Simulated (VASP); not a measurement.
# Ta2InS4 in VASP: reference runs

Aim: a first look at Ta2InS4 with PBE, on the cell as given.

Program: VASP 6.6.1. These are calculated values, not measurements. Logs are shortened: lines on timing, memory, paths and dates and some standing lists are left out, and cuts for length are marked.

**1. The undisturbed crystal**

The cell holds a slab with vacuum, 7 atoms: a = 3.316 Å, b = 3.316 Å, c = 26.937 Å, α = 90.00°, β = 90.00°, γ = 120.00°.

**2. Single point, PBE (the (0 0 1) slab of TaInS2, cut from the database cell, not relaxed)**

Input file INCAR:

```
SYSTEM = Ta2InS4
PREC = Accurate ; ENCUT = 520
EDIFF = 1E-7 ; ISMEAR = -1
SIGMA = 0.05 ; LREAL = .False.
LASPH = .True. ; NELM = 60
ALGO = Normal ; ISIF = 2
LWAVE = .False. ; LCHARG = .False.
LDIPOL = .True. ; IDIPOL = 3
DIPOL = 0.5 0.5 0.500 ; GGA = PE
NBANDS = 38
```

Input file KPOINTS:

```
Automatic mesh
0
Gamma
  9 9 1
  0 0 0
```

Input file POSCAR:

```
Ta2InS4
1.0
    3.3157507391      0.0000000000      0.0000000000
   -1.6578753696      2.8715243727      0.0000000000
    0.0000000000      0.0000000000     26.9367971823
S Ta In
4 2 1
Direct
    0.6666666700      0.3333333400      0.2784295382
    0.6666666700      0.3333333400      0.3937510069
    0.6666666700      0.3333333400      0.6062489931
    0.6666666700      0.3333333400      0.7215704618
    0.0000000000      0.0000000000      0.3360902725
    0.0000000000      0.0000000000      0.6639097275
    0.6666666700      0.3333333400      0.5000000000
```

Potentials or basis: VASP PAW PBE potentials, release 64 (S, Ta_pv, In_d).

Run with:

```bash
cat potpaw_PBE.64/S/POTCAR potpaw_PBE.64/Ta_pv/POTCAR potpaw_PBE.64/In_d/POTCAR > POTCAR
mpirun -np 1 vasp_std > vasp.out
```

OUTCAR:

```text
SYSTEM = Ta2InS4
   PREC = Accurate
   ENCUT = 520
   EDIFF = 1E-7
   ISMEAR = -1
   LREAL = .False.
   LASPH = .True.
   NELM = 60
   ISIF = 2
   GGA = PE

 ion  position               nearest neighbor table
   1  0.667  0.333  0.278-   5 2.47   5 2.47   5 2.47
   2  0.667  0.333  0.394-   5 2.47   5 2.47   5 2.47   7 2.86
   3  0.667  0.333  0.606-   6 2.47   6 2.47   6 2.47   7 2.86
   4  0.667  0.333  0.722-   6 2.47   6 2.47   6 2.47
   5  0.000  0.000  0.336-   1 2.47   2 2.47   1 2.47   1 2.47   2 2.47   2 2.47
   6  0.000  0.000  0.664-   4 2.47   3 2.47   4 2.47   4 2.47   3 2.47   3 2.47
   7  0.667  0.333  0.500-   2 2.86   3 2.86

  LATTYP: Found a hexagonal cell.
 ALAT       =     3.3157507391
 C/A-ratio  =     8.1238908778

  Lattice vectors:

 A1 = (   3.3157507391,   0.0000000000,   0.0000000000)
 A2 = (  -1.6578753696,   2.8715243727,   0.0000000000)
 A3 = (   0.0000000000,   0.0000000000,  26.9367971823)

Analysis of symmetry for initial positions (statically):
=====================================================================
 Subroutine PRICEL returns:
 Original cell was already a primitive cell.

 Routine SETGRP: Setting up the symmetry group for a
 hexagonal supercell.

 Subroutine GETGRP returns: Found 12 space group operations
 (whereof 12 operations were pure point group operations)
 out of a pool of 24 trial point group operations.

The static configuration has the point symmetry D_3h.

Analysis of symmetry for dynamics (positions and initial velocities):
=====================================================================
 Subroutine PRICEL returns:
 Original cell was already a primitive cell.

 Routine SETGRP: Setting up the symmetry group for a
 hexagonal supercell.

 Subroutine GETGRP returns: Found 12 space group operations
 (whereof 12 operations were pure point group operations)
 out of a pool of 24 trial point group operations.

The dynamic configuration has the point symmetry D_3h.

 Subroutine INISYM returns: Found 12 space group operations
 (whereof 12 operations are pure point group operations),
 and found     1 'primitive' translations

----------------------------------------------------------------------------------------

                                     Primitive cell

  volume of cell :     256.4722

  direct lattice vectors                    reciprocal lattice vectors
     3.315750739  0.000000000  0.000000000     0.301590825  0.174123544  0.000000000
    -1.657875370  2.871524373  0.000000000     0.000000000  0.348247088  0.000000000
     0.000000000  0.000000000 26.936797182     0.000000000  0.000000000  0.037123938

  length of vectors
     3.315750739  3.315750739 26.936797182     0.348247088  0.348247088  0.037123938

  position of ions in fractional coordinates (direct lattice)
     0.666666670  0.333333340  0.278429538
     0.666666670  0.333333340  0.393751007
     0.666666670  0.333333340  0.606248993
     0.666666670  0.333333340  0.721570462
     0.000000000  0.000000000  0.336090273
     0.000000000  0.000000000  0.663909727
     0.666666670  0.333333340  0.500000000

  ion indices of the primitive-cell ions
   primitive index   ion index
                 1           1
                 2           2
                 3           3
                 4           4
                 5           5
                 6           6
                 7           7

----------------------------------------------------------------------------------------

 KPOINTS: Automatic mesh

Automatic generation of k-mesh.
 Grid dimensions read from file:
 generate k-points for:    9    9    1

 Generating k-lattice:

  Cartesian coordinates                     Fractional coordinates (reciprocal lattice)
     0.033510092  0.019347060  0.000000000     0.111111111 -0.000000000  0.000000000
     0.000000000  0.038694121  0.000000000     0.000000000  0.111111111  0.000000000
     0.000000000  0.000000000  0.037123938     0.000000000  0.000000000  1.000000000

  Length of vectors
     0.038694121  0.038694121  0.037123938

  Shift w.r.t. Gamma in fractional coordinates (k-lattice)
     0.000000000  0.000000000  0.000000000

 Subroutine IBZKPT returns following result:
 ===========================================

 Found     12 irreducible k-points:

 Following reciprocal coordinates:
            Coordinates               Weight
  0.000000  0.000000  0.000000      1.000000
  0.111111  0.000000  0.000000      6.000000
  0.222222  0.000000  0.000000      6.000000
  0.333333  0.000000  0.000000      6.000000
  0.444444  0.000000  0.000000      6.000000
  0.111111  0.111111  0.000000      6.000000
  0.222222  0.111111  0.000000     12.000000
  0.333333  0.111111  0.000000     12.000000
  0.444444  0.111111  0.000000      6.000000
  0.222222  0.222222  0.000000      6.000000
  0.333333  0.222222  0.000000     12.000000
  0.333333  0.333333  0.000000      2.000000
   k-points           NKPTS =     12   k-points in BZ     NKDIM =     12   number of bands    NBANDS=     38
   number of dos      NEDOS =    301   number of ions     NIONS =      7
   total plane-waves  NPLWV = 156800
   dimension x,y,z NGX =    28 NGY =   28 NGZ =  200
   dimension x,y,z NGXF=    56 NGYF=   56 NGZF=  400
   ions per type =               4   2   1
   NGX,Y,Z   is equivalent  to a cutoff of  14.04, 14.04, 12.34 a.u.
   NGXF,Y,Z  is equivalent  to a cutoff of  28.08, 28.08, 24.69 a.u.
 SYSTEM =  Ta2InS4
   PREC   = accura    normal or accurate (medium, high low for compatibility)
   ISTART =      0    job   : 0-new  1-cont  2-samecut
   ICHARG =      2    charge: 1-file 2-atom 10-const
   ISPIN  =      1    spin polarized calculation?
   LNONCOLLINEAR =      F non collinear calculations
   LSORBIT =      F    spin-orbit coupling
   LASPH  =      T    aspherical Exc in radial PAW
   ENCUT  =  520.0 eV  38.22 Ry    6.18 a.u.   6.17  6.17 50.08*2*pi/ulx,y,z
   NELM   =     60;   NELMIN=  2; NELMDL= -5     # of ELM steps
   EDIFF  = 0.1E-06   stopping-criterion for ELM
   LREAL  =      F    real-space projection
   EDIFFG = 0.1E-05   stopping-criterion for IOM
   NSW    =      0    number of steps for IOM
   IBRION =     -1    ionic relax: 0-MD 1-quasi-New 2-CG
   NFREE  =      0    steps in history (QN), initial steepest desc. (CG)
   ISIF   =      2    stress and relaxation
   ISYM   =      2    0-nonsym 1-usesym 2-fastsym
   POTIM  = 0.5000    time-step for ionic-motion
   TEBEG  =    0.0;   TEEND  =   0.0 temperature during run
   PSTRESS=    0.0 pullay stress
   NELECT =      59.0000    total number of electrons
   NUPDOWN=      -1.0000    fix difference up-down
   EMIN   =  10.00;   EMAX   =-10.00  energy-range for DOS
   EFERMI =   0.00;   METHOD = LEGACY
   ISMEAR =    -1;   SIGMA  =   0.05  broadening in eV -4-tet -1-fermi 0-gaus
   EFERMI_NEDOS =   21; number of points for ismear=-14 and -15
   IALGO  =     38    algorithm
   IMIX   =      4    mixing-type and parameters
     AMIX     =   0.40;   BMIX     =  1.00
     AMIX_MAG =   1.60;   BMIX_MAG =  1.00
  volume/ion in A,a.u.               =      36.64       247.25
  Fermi-wavevector in a.u.,A,eV,Ry     =   1.003103  1.895589 13.690386  1.006215
  Thomas-Fermi vector in A             =   2.135633
   LORBIT       =      0    0 simple, 1 ext, 2 COOP (PROOUT), +10 PAW based schemes
   GGA     = PE    functional components
   LHFCALC =     F    Hartree Fock is set to
   AEXX    =    0.0000 exact exchange contribution
   IVDW    =     0    specifies the selected vdW correction
   LEPSILON=     F    determine dielectric tensor
   LRPA    =     F    only Hartree local field effects (RPA)
 non-spin polarized calculation
  energy-cutoff  :      520.00
  volume of cell :      256.47
 maximum number of plane-waves:      6936
 NGX is ok and might be reduce to    28
   NGX = 13   NGY = 13   NGZ =101

 dipolmoment           0.000000      0.000000     -0.000000 electrons x Angstroem

 number of electron      59.0000000 magnetization

 dipolmoment           0.000000      0.000000      0.000000 electrons x Angstroem

 Free energy of the ion-electron system (eV)
  ---------------------------------------------------
  ext. energy  EPLUGINS =         0.00000000
  ---------------------------------------------------
  free energy    TOTEN  =       -49.31782171 eV

  energy without entropy =      -49.28281242  energy(sigma->0) =      -49.30031707

 E-fermi :   0.4549     XC(G=0):  -6.1237

 val. band max:        0.4449221628   @ k =   0.3333   0.3333   0.0000
 cond. band min:       0.4738654710   @ k =   0.4444   0.1111   0.0000
 fundamental gap:      0.0289433082
 Fermi energy:         0.4548736856

 k-point     1 :       0.0000    0.0000    0.0000
  band No.  band energies     occupation
      1     -34.0982      2.00000
      2     -34.0982      2.00000
      3     -33.9388      2.00000
      4     -33.9388      2.00000
      5     -33.9388      2.00000
      6     -33.9388      2.00000
[... 30 lines left out ...]
     37       3.7100      0.00000
     38       3.7114      0.00000

 k-point     2 :       0.1111    0.0000    0.0000
  band No.  band energies     occupation
      1     -34.0910      2.00000
      2     -34.0910      2.00000
      3     -33.9771      2.00000
      4     -33.9771      2.00000
      5     -33.9475      2.00000
      6     -33.9475      2.00000
[... 30 lines left out ...]
     37       3.9396      0.00000
     38       3.9448      0.00000

 k-point     3 :       0.2222    0.0000    0.0000
  band No.  band energies     occupation
      1     -34.0735      2.00000
      2     -34.0735      2.00000
      3     -34.0719      2.00000
      4     -34.0719      2.00000
      5     -33.9696      2.00000
      6     -33.9696      2.00000
[... 30 lines left out ...]
     37       4.6226      0.00000
     38       4.6492      0.00000

 k-point     4 :       0.3333    0.0000    0.0000
  band No.  band energies     occupation
      1     -34.1797      2.00000
      2     -34.1797      2.00000
      3     -34.0515      2.00000
      4     -34.0515      2.00000
      5     -33.9945      2.00000
      6     -33.9945      2.00000
[... 30 lines left out ...]
     37       4.5133      0.00000
     38       5.1450      0.00000

 k-point     5 :       0.4444    0.0000    0.0000
  band No.  band energies     occupation
      1     -34.2481      2.00000
      2     -34.2481      2.00000
      3     -34.0377      2.00000
      4     -34.0377      2.00000
      5     -34.0108      2.00000
      6     -34.0108      2.00000
[... 30 lines left out ...]
     37       4.8178      0.00000
     38       5.3488      0.00000

 k-point     6 :       0.1111    0.1111    0.0000
  band No.  band energies     occupation
      1     -34.0781      2.00000
      2     -34.0781      2.00000
      3     -34.0408      2.00000
      4     -34.0408      2.00000
      5     -33.9663      2.00000
      6     -33.9663      2.00000
[... 30 lines left out ...]
     37       4.4884      0.00000
     38       4.5357      0.00000

 k-point     7 :       0.2222    0.1111    0.0000
  band No.  band energies     occupation
      1     -34.1342      2.00000
      2     -34.1342      2.00000
      3     -34.0584      2.00000
      4     -34.0584      2.00000
      5     -33.9977      2.00000
      6     -33.9976      2.00000
[... 30 lines left out ...]
     37       4.2210      0.00000
     38       5.0530      0.00000

 k-point     8 :       0.3333    0.1111    0.0000
  band No.  band energies     occupation
      1     -34.2144      2.00000
      2     -34.2144      2.00000
      3     -34.0410      2.00000
      4     -34.0410      2.00000
      5     -34.0255      2.00000
      6     -34.0255      2.00000
[... 30 lines left out ...]
     37       4.5200      0.00000
     38       5.1980      0.00000

 k-point     9 :       0.4444    0.1111    0.0000
  band No.  band energies     occupation
      1     -34.2457      2.00000
      2     -34.2457      2.00000
      3     -34.0365      2.00000
      4     -34.0365      2.00000
      5     -34.0341      2.00000
      6     -34.0341      2.00000
[... 30 lines left out ...]
     37       4.6626      0.00000
     38       4.9836      0.00000

 k-point    10 :       0.2222    0.2222    0.0000
  band No.  band energies     occupation
      1     -34.1858      2.00000
      2     -34.1858      2.00000
      3     -34.0469      2.00000
      4     -34.0469      2.00000
      5     -34.0422      2.00000
      6     -34.0422      2.00000
[... 30 lines left out ...]
     37       4.2845      0.00000
     38       4.5626      0.00000

 k-point    11 :       0.3333    0.2222    0.0000
  band No.  band energies     occupation
      1     -34.2107      2.00000
      2     -34.2107      2.00000
      3     -34.0876      2.00000
      4     -34.0876      2.00000
      5     -34.0317      2.00000
      6     -34.0317      2.00000
[... 30 lines left out ...]
     37       4.7848      0.00000
     38       4.8379      0.00000

 k-point    12 :       0.3333    0.3333    0.0000
  band No.  band energies     occupation
      1     -34.1806      2.00000
      2     -34.1806      2.00000
      3     -34.1410      2.00000
      4     -34.1409      2.00000
      5     -34.0280      2.00000
      6     -34.0280      2.00000
[... 30 lines left out ...]
     37       4.6866      0.00000
     38       5.2957      0.00000

------------------------ aborting loop because EDIFF is reached ----------------------------------------

 vacuum level on the upper side and lower side of the slab       (xc-potential included)        -0.104        -0.104

  FORCE on cell =-STRESS in cart. coord.  units (eV):
  Direction    XX          YY          ZZ          XY          YZ          ZX
  --------------------------------------------------------------------------------------
  -------------------------------------------------------------------------------------
  Total        2.1932657      2.1932657      1.6900367     -0.0000000      0.0000000      0.0000000
  in kB       13.7012912     13.7012912     10.5576288     -0.0000000      0.0000000      0.0000000
  external PRESSURE =      12.6534038 kB  Pullay stress =       0.0000000 kB

 VOLUME and BASIS-vectors are now :
 -----------------------------------------------------------------------------
  energy-cutoff  :      520.00
  volume of cell :      256.47
      direct lattice vectors                 reciprocal lattice vectors
     3.315750739  0.000000000  0.000000000     0.301590825  0.174123544  0.000000000
    -1.657875370  2.871524373  0.000000000     0.000000000  0.348247088  0.000000000
     0.000000000  0.000000000 26.936797182     0.000000000  0.000000000  0.037123938

 POSITION                                       TOTAL-FORCE (eV/Angst)
 -----------------------------------------------------------------------------------
      1.65788      0.95717      7.50000        -0.000000     -0.000000     -0.040281
      1.65788      0.95717     10.60639         0.000000      0.000000      0.243378
      1.65788      0.95717     16.33041         0.000000      0.000000     -0.243378
      1.65788      0.95717     19.43680        -0.000000     -0.000000      0.040281
      0.00000      0.00000      9.05320        -0.000000     -0.000000     -0.301496
      0.00000      0.00000     17.88360        -0.000000     -0.000000      0.301496
      1.65788      0.95717     13.46840         0.000000     -0.000000      0.000000
 -----------------------------------------------------------------------------------
    total drift:                                0.000000     -0.000047      0.000000

  FREE ENERGIE OF THE ION-ELECTRON SYSTEM (eV)
  ---------------------------------------------------
  free  energy   TOTEN  =       -49.3178217142 eV

  energy  without entropy=      -49.2828124168  energy(sigma->0) =      -49.30031707

 vacuum level on the upper side and lower side of the slab         6.120         6.120
```

It took 4.2 min on 1 thread of Intel Xeon Platinum 8488C (Sapphire Rapids), shared host; peak memory 0.45 GiB.

Results:

| Quantity | Value |
| --- | --- |
| Free energy | -49.3178 eV |
| Largest force | 0.301 eV/Å |
| Band gap on the k mesh | none (metal or under the smearing width) |

Forces in eV/Å, atoms in the order of the input:
```
S    0.000  0.000 -0.040
S    0.000  0.000  0.243
S    0.000  0.000 -0.243
S    0.000  0.000  0.040
Ta   0.000  0.000 -0.301
Ta   0.000  0.000  0.301
In   0.000  0.000  0.000
```

Levels at points of the mesh, in eV from the Fermi level:
| k point | band 26 | band 27 | band 28 | band 29 | band 30 | band 31 | band 32 | band 33 |
| --- | --- | --- | --- | --- | --- | --- | --- | --- |
| (0.00, 0.00, 0.00) | -1.54 | -1.53 | -1.53 | 0.36 | 0.96 | 2.99 | 2.99 | 3.01 |

Spin-orbit coupling is left out, which matters for the levels of Ta.
